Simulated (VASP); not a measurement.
## Lattice of SrTiO3 (Tausonite) across functionals and dispersion corrections

How close do the usual functionals, with and without dispersion, come to the cell of SrTiO3 (Tausonite)? The levels: LDA, PBEsol, PBE, r2SCAN, PBE + D3(BJ), r2SCAN + rVV10, PBEsol + D3(BJ) and rev-vdW-DF2. The start is a cell from a database of measured crystal structures.

Method: LDA; plane waves and PAW (Sr_sv, Ti_sv, O), in the first sound run; inputs show where later runs differ, in VASP 6.6.1.

Experimental background.

For SrTiO3, cubic perovskite (undoped, solid-state synthesis, final heating at 1200 C), “Visible-Light-Driven AO7 Photocatalytic Degradation and Toxicity Removal at Bi-Doped SrTiO3” (2022, pmc:8999963) gives, by powder XRD, cell refinement: lattice constant a (cubic cell parameter a, x = 0) 0.39147 nm.

## Step 1: The structure

Before any relaxation, the start is as follows. The structure is cubic, space group Pm-3m (No. 221). Conventional cell: a = 3.905 Å, b = 3.905 Å, c = 3.905 Å, α = 90.00°, β = 90.00°, γ = 90.00°. Sr has 12 O at 2.76 Å nearest. Nearest to Ti lie 6 O at 1.95 Å. Nearest to O lie 2 Ti at 1.95 Å and 4 Sr at 2.76 Å. Farther neighbours and most contacts between anions are not listed.

## Step 2: Relaxation with LDA

The start need not lie at this functional's minimum. ISIF = 3 frees volume, shape and positions, and EDIFFG sets the threshold on forces and stress at which the search stops. LDA, the lowest rung, knows the local density alone.

The input, INCAR:

```
SYSTEM = SrTiO3
PREC = Accurate
ENCUT = 560
EDIFF = 1E-06
NELM = 100
ISMEAR = -1
SIGMA = 0.05
LREAL = .FALSE.
ALGO = Normal
GGA = CA
NBANDS = 26
LASPH = .TRUE.
LORBIT = 11
LWAVE = .FALSE.
LCHARG = .FALSE.
KPAR = 4
IBRION = 2
NSW = 60
ISIF = 3
EDIFFG = -0.01
```

The input, POSCAR:

```
SrTiO3
1.0
    3.9052800000      0.0000000000      0.0000000000
    0.0000000000      3.9052800000      0.0000000000
    0.0000000000      0.0000000000      3.9052800000
Sr Ti O
1 1 3
Direct
    0.5000000000      0.5000000000      0.5000000000
    0.0000000000      0.0000000000      0.0000000000
    0.5000000000      0.0000000000      0.0000000000
    0.0000000000      0.5000000000      0.0000000000
    0.0000000000      0.0000000000      0.5000000000
```

The input, KPOINTS:

```
Automatic mesh
0
Gamma
6 6 6
0 0 0
```

Potentials, in the order of the species: Sr_sv, Ti_sv and O (PBE family, release 64).

Run with:

```bash
$ mpirun -np 4 vasp_std
```

What it wrote:

```text
[banner, memory and clock lines left out]
running    4 mpi-ranks, on    1 nodes
 distrk:  each k-point on    1 cores,    4 groups
 distr:  one band on    1 cores,    1 groups

 POSCAR found type information on POSCAR SrTiO
 POSCAR found :  3 types and       5 ions
|                                                                             |
|               ----> ADVICE to this user running VASP <----                  |
|                                                                             |
|     You enforced a specific xc type in the INCAR file but a different       |
|     [... a line on the potential file left out ...]
|     I HOPE YOU KNOW WHAT YOU ARE DOING!                                     |
|                                                                             |

 LDA part: xc-table for (Slater(with rela. corr.)+CA(PZ))
 , standard interpolation
 POSCAR, INCAR and KPOINTS ok, starting setup
 FFT: planning ... GRIDC
 FFT: planning ... GRID_SOFT
 FFT: planning ... GRID
 WAVECAR not read
 entering main loop
       N       E                     dE             d eps       ncg     rms          rms(c)
DAV:   1     0.440909284198E+03    0.44091E+03   -0.21880E+04  1040   0.176E+03
DAV:   2    -0.139029615449E+02   -0.45481E+03   -0.44155E+03  1258   0.466E+02
DAV:   3    -0.517116706277E+02   -0.37809E+02   -0.37616E+02  1184   0.140E+02
DAV:   4    -0.539942802177E+02   -0.22826E+01   -0.22794E+01  1768   0.289E+01
DAV:   5    -0.540441060042E+02   -0.49826E-01   -0.49805E-01  1398   0.355E+00    0.271E+01
DAV:   6    -0.444948416624E+02    0.95493E+01   -0.56763E+01  1506   0.688E+01    0.168E+01
DAV:   7    -0.444210595543E+02    0.73782E-01   -0.84251E+00  1330   0.217E+01    0.115E+01
DAV:   8    -0.444277984867E+02   -0.67389E-02   -0.22888E+00  1292   0.154E+01    0.356E+00
DAV:   9    -0.442967030932E+02    0.13110E+00   -0.56993E-01  1344   0.783E+00    0.981E-01
DAV:  10    -0.443033629664E+02   -0.66599E-02   -0.16569E-01  1276   0.257E+00    0.105E+00
DAV:  11    -0.442892068857E+02    0.14156E-01   -0.65008E-02  1568   0.228E+00    0.134E-01
DAV:  12    -0.442892252350E+02   -0.18349E-04   -0.27297E-03  1270   0.555E-01    0.824E-02
DAV:  13    -0.442892489621E+02   -0.23727E-04   -0.39267E-04  1616   0.146E-01    0.501E-02
DAV:  14    -0.442892452618E+02    0.37002E-05   -0.71772E-05  1274   0.104E-01    0.260E-02
DAV:  15    -0.442892382612E+02    0.70006E-05   -0.74453E-05  1418   0.758E-02    0.166E-02
DAV:  16    -0.442892367165E+02    0.15447E-05   -0.81620E-06  1240   0.346E-02    0.284E-03
DAV:  17    -0.442892366816E+02    0.34906E-07   -0.62413E-07   892   0.865E-03
   1 F= -.44289237E+02 E0= -.44289237E+02  d E =-.442892E+02
 curvature:   0.00 expect dE= 0.000E+00 dE for cont linesearch  0.000E+00
 trial: gam= 0.00000 g(F)=  0.000E+00 g(S)=  0.158E+00 ort = 0.000E+00 (trialstep = 0.100E+01)
 search vector abs. value=  0.158E+00
 bond charge predicted
       N       E                     dE             d eps       ncg     rms          rms(c)
DAV:   1    -0.455594963607E+02   -0.12703E+01   -0.35634E+01  1250   0.593E+01    0.110E+01
DAV:   2    -0.444432940167E+02    0.11162E+01   -0.39692E+00  1324   0.176E+01    0.369E+00
DAV:   3    -0.442558303370E+02    0.18746E+00   -0.93654E-01  1434   0.794E+00    0.132E+00
DAV:   4    -0.442647594268E+02   -0.89291E-02   -0.13306E-01  1496   0.285E+00    0.832E-01
DAV:   5    -0.442751523270E+02   -0.10393E-01   -0.25683E-02  1658   0.821E-01    0.797E-01
DAV:   6    -0.442837723121E+02   -0.86200E-02   -0.14885E-02  1522   0.694E-01    0.247E-01
DAV:   7    -0.442849756634E+02   -0.12034E-02   -0.59410E-03  1736   0.441E-01    0.736E-02
DAV:   8    -0.442850231199E+02   -0.47456E-04   -0.25204E-04  1218   0.108E-01    0.135E-02
DAV:   9    -0.442850247937E+02   -0.16738E-05   -0.18489E-05  1526   0.282E-02    0.632E-03
DAV:  10    -0.442850256659E+02   -0.87218E-06   -0.49704E-06  1478   0.134E-02
   2 F= -.44285026E+02 E0= -.44285026E+02  d E =0.421102E-02
 trial-energy change:    0.004211  1 .order    0.008496   -0.158284    0.175277
 step:   0.4938(harm=  0.4745)  dis= 0.00000  next Energy=   -44.328833 (dE=-0.396E-01)
 bond charge predicted
       N       E                     dE             d eps       ncg     rms          rms(c)
DAV:   1    -0.446466676608E+02   -0.36164E+00   -0.90535E+00  1252   0.311E+01    0.545E+00
DAV:   2    -0.443693340186E+02    0.27733E+00   -0.10415E+00  1216   0.979E+00    0.191E+00
DAV:   3    -0.443228420678E+02    0.46492E-01   -0.27559E-01  1146   0.322E+00    0.102E+00
DAV:   4    -0.443244620020E+02   -0.16199E-02   -0.62886E-02  1544   0.138E+00    0.905E-01
DAV:   5    -0.443264134248E+02   -0.19514E-02   -0.65734E-03  1704   0.764E-01    0.657E-01
DAV:   6    -0.443288650009E+02   -0.24516E-02   -0.68918E-03  1430   0.462E-01    0.143E-01
DAV:   7    -0.443291565060E+02   -0.29151E-03   -0.14231E-03  1530   0.180E-01    0.783E-02
DAV:   8    -0.443292408082E+02   -0.84302E-04   -0.10622E-04  1362   0.863E-02    0.182E-02
DAV:   9    -0.443292532055E+02   -0.12397E-04   -0.59518E-05  1542   0.479E-02    0.684E-03
DAV:  10    -0.443292540572E+02   -0.85172E-06   -0.11962E-05  1204   0.193E-02    0.617E-03
DAV:  11    -0.443292541720E+02   -0.11477E-06   -0.80272E-07   702   0.873E-03
   3 F= -.44329254E+02 E0= -.44329254E+02  d E =-.400175E-01
 curvature:  -0.24 expect dE=-0.127E-05 dE for cont linesearch -0.127E-05
 trial: gam=-0.00579 g(F)=  0.309E-65 g(S)=  0.536E-05 ort = 0.921E-03 (trialstep = 0.899E+00)
 search vector abs. value=  0.282E-09
 reached required accuracy - stopping structural energy minimisation
```

Run time: 12 s. Hardware: 4 MPI ranks of Intel Xeon 6975P-C (Granite Rapids), shared host; peak memory 0.72 GiB.

The logs omit lines about the potential files and the build; timing stands in the text.

Parts of OUTCAR (step 2):

```text
ion  position               nearest neighbor table
   1  0.500  0.500  0.500-   3 2.76   4 2.76   5 2.76   3 2.76   4 2.76   3 2.76   5 2.76   3 2.76
                             4 2.76   5 2.76   4 2.76   5 2.76   2 3.38   2 3.38   2 3.38   2 3.38
   2  0.000  0.000  0.000-   3 1.95   4 1.95   5 1.95   5 1.95   4 1.95   3 1.95   1 3.38   1 3.38
                             1 3.38   1 3.38   1 3.38   1 3.38   1 3.38   1 3.38
   3  0.500  0.000  0.000-   2 1.95   2 1.95   1 2.76   1 2.76   1 2.76   1 2.76
   4  0.000  0.500  0.000-   2 1.95   2 1.95   1 2.76   1 2.76   1 2.76   1 2.76
   5  0.000  0.000  0.500-   2 1.95   2 1.95   1 2.76   1 2.76   1 2.76   1 2.76

  LATTYP: Found a simple cubic cell.
 ALAT       =     3.9052800000

 Subroutine GETGRP returns: Found 48 space group operations
 (whereof 48 operations were pure point group operations)

The static configuration has the point symmetry O_h .

 Found     20 irreducible k-points:

   k-points           NKPTS =     20   k-points in BZ     NKDIM =     20   number of bands    NBANDS=     26

   dimension x,y,z NGX =    30 NGY =   30 NGZ =   30
   dimension x,y,z NGXF=    60 NGYF=   60 NGZF=   60

   ENCUT  =  560.0 eV  41.16 Ry    6.42 a.u.   7.54  7.54  7.54*2*pi/ulx,y,z

   NELECT =      40.0000    total number of electrons

 k-points in reciprocal lattice and weights: Automatic mesh
   0.00000000  0.00000000  0.00000000       0.005
   0.16666667  0.00000000  0.00000000       0.028
   0.33333333  0.00000000  0.00000000       0.028
   0.50000000  0.00000000  0.00000000       0.014
   0.16666667  0.16666667  0.00000000       0.056
   0.33333333  0.16666667  0.00000000       0.111
   0.50000000  0.16666667  0.00000000       0.056
   0.33333333  0.33333333  0.00000000       0.056
   0.50000000  0.33333333  0.00000000       0.056
[...]
0.50000000  0.50000000  0.33333333       0.028
   0.50000000  0.50000000  0.50000000       0.005

 average (electrostatic) potential at core
       1 -33.9248       2 -75.6821       3 -69.1727       4 -69.1727       5 -69.1727

 E-fermi :   4.9761

 k-point     1 :       0.0000    0.0000    0.0000
  band No.  band energies     occupation
    ...
     16       2.8231      2.00000
     17       2.8231      2.00000
     18       3.7330      2.00000
     19       3.7330      2.00000
     20       3.7330      2.00000
     21       5.8691      0.00000
     22       5.8691      0.00000
     23       5.8691      0.00000
     24       8.6236      0.00000
     25       8.6236      0.00000
    ...

 k-point     2 :       0.1667    0.0000    0.0000
  band No.  band energies     occupation
    ...
     16       2.4542      2.00000
     17       2.5620      2.00000
     18       2.9394      2.00000
     19       3.5743      2.00000
     20       3.5743      2.00000
     21       5.9159      0.00000
     22       6.5000      0.00000
     23       6.5000      0.00000
     24       8.6442      0.00000
     25       9.3782      0.00000
    ...

 k-point     3 :       0.3333    0.0000    0.0000
  band No.  band energies     occupation
    ...
     16       1.8536      2.00000
     17       1.8672      2.00000
     18       2.1129      2.00000
     19       3.4000      2.00000
     20       3.4000      2.00000
     21       6.0134      0.00000
     22       7.5142      0.00000
     23       7.5142      0.00000
     24       8.6596      0.00000
     25      10.4820      0.00000
    ...

  Total       -0.0136123     -0.0136123     -0.0136123      0.0000000     -0.0000000      0.0000000
  in kB       -0.3786905     -0.3786905     -0.3786905      0.0000000     -0.0000000      0.0000000
  external PRESSURE =      -0.3786905 kB  Pullay stress =       0.0000000 kB

  energy-cutoff  :      560.00
  volume of cell :       57.59
      direct lattice vectors                 reciprocal lattice vectors
     3.861770041  0.000000000 -0.000000000     0.258948614  0.000000000  0.000000000
    -0.000000000  3.861770041  0.000000000    -0.000000000  0.258948614 -0.000000000
    -0.000000000  0.000000000  3.861770041     0.000000000 -0.000000000  0.258948614

 POSITION                                       TOTAL-FORCE (eV/Angst)
 -----------------------------------------------------------------------------------
      1.93089      1.93089      1.93089         0.000000      0.000000      0.000000
      0.00000      0.00000      0.00000        -0.000000      0.000000      0.000000
      1.93089      0.00000     -0.00000        -0.000000     -0.000000      0.000000
     -0.00000      1.93089      0.00000        -0.000000     -0.000000      0.000000
     -0.00000      0.00000      1.93089        -0.000000     -0.000000      0.000000
 -----------------------------------------------------------------------------------
    total drift:                                0.000000     -0.000000      0.000000

  FREE ENERGIE OF THE ION-ELECTRON SYSTEM (eV)
  ---------------------------------------------------
  free  energy   TOTEN  =       -44.3292541720 eV

  energy  without entropy=      -44.3292541701  energy(sigma->0) =      -44.32925417

 reached required accuracy - stopping structural energy minimisation

 total charge
# of ion       s       p       d       tot
------------------------------------------
    1        1.997   5.740   0.223   7.959
    2        2.245   6.356   1.834  10.435
    3        1.550   3.482   0.000   5.032
    4        1.550   3.482   0.000   5.032
    5        1.550   3.482   0.000   5.032
--------------------------------------------------
tot          8.891  22.543   2.057  33.491

[... 3 further parts left out ...]
```

CONTCAR:

```
SrTiO3
   1.00000000000000
     3.8617700413190112    0.0000000000000000   -0.0000000000000000
    -0.0000000000000000    3.8617700413190112    0.0000000000000000
    -0.0000000000000000    0.0000000000000000    3.8617700413190112
  Sr              Ti              O
     1     1     3
Direct
     0.5000000000000000    0.5000000000000000    0.5000000000000000
     0.0000000000000000    0.0000000000000000    0.0000000000000000
     0.5000000000000000    0.0000000000000000    0.0000000000000000
     0.0000000000000000    0.5000000000000000    0.0000000000000000
     0.0000000000000000    0.0000000000000000    0.5000000000000000
```

The gap is read on the k-mesh alone, so it is an upper bound where the band edges lie off the mesh. The PAW data sets were made with PBE, though LDA sets exist; this is a small mismatch. The run keeps the 48 symmetry operations of its start, so it cannot find a distortion of lower symmetry.

Relaxation path:

| step | energy less that of the first step (eV) | largest force (eV/Å) | pressure (GPa) | volume (Å³) |
| --- | --- | --- | --- | --- |
| 1 | 0.0000 | 0.0000 | -6.29 | 59.56 |
| 2 | 0.0042 | 0.0000 | 7.46 | 55.62 |
| 3 | -0.0400 | 0.0000 | -0.04 | 57.59 |

| conventional cell, symmetrised | before | after | change |
| --- | --- | --- | --- |
| a (Å) | 3.905 | 3.862 | -1.1 % |
| b (Å) | 3.905 | 3.862 | -1.1 % |
| c (Å) | 3.905 | 3.862 | -1.1 % |
| volume (Å³/atom) | 11.91 | 11.52 | -3.3 % |

Final coordinates:

```cif
data_structure
_symmetry_space_group_name_H-M 'P 1'
_symmetry_Int_Tables_number 1
_cell_length_a 3.8618
_cell_length_b 3.8618
_cell_length_c 3.8618
_cell_angle_alpha 90.000
_cell_angle_beta 90.000
_cell_angle_gamma 90.000
_cell_volume 57.59
loop_
_atom_site_label
_atom_site_type_symbol
_atom_site_fract_x
_atom_site_fract_y
_atom_site_fract_z
_atom_site_occupancy
Sr1 Sr 0.50000 0.50000 0.50000 1
Ti2 Ti 0.00000 0.00000 0.00000 1
O3 O 0.50000 0.00000 0.00000 1
O4 O 0.00000 0.50000 0.00000 1
O5 O 0.00000 0.00000 0.50000 1
```

Numbers from this step:

| Quantity | Value |
| --- | --- |
| electrons | 40 |
| bands | 26 |
| irreducible k-points | 20 |
| symmetry operations | 48 |
| free energy (TOTEN) | -44.33 eV |
| Fermi energy | 4.976 eV |
| pressure | -0.03787 GPa |
| metallic | no |
| valence top at k | 0.5, 0.5, 0.5 |
| conduction bottom at k | 0, 0, 0 |
| least direct gap at k | 0, 0, 0 |
| SCF cycles over all ionic steps | 38 |
| gap on the k-mesh | 1.801 eV |
| least direct gap on the k-mesh | 2.136 eV |

It ends with forces that vanish by symmetry and a pressure of -0.04 GPa. The volume lies -3.3 % from that of the database's start, which holds the thermal and zero-point expansion of its experiment. LDA is known to overbind. The conventional cell has a = 3.862 Å.

(Continued in part 2 of 3.)

[Lines on the potential files, build, host, timing and source positions are cut from VASP's logs without a mark.]

[Logs are printed without paths, hosts, clocks, repeated set-up lines and the standing remarks that a program may print on its own settings, such as how far it seeks lower states.]

[Hosts, paths, dates, database ids (printed as entryN), source tags and the programs' standing remarks are cut or masked in the printed files.]

[A measured line is paired with the nearest computed mode of its activity, which favours agreement.]

[In band tables of VASP the shares of atoms and orbitals are scaled to a sum of 1 inside the atoms' spheres.]
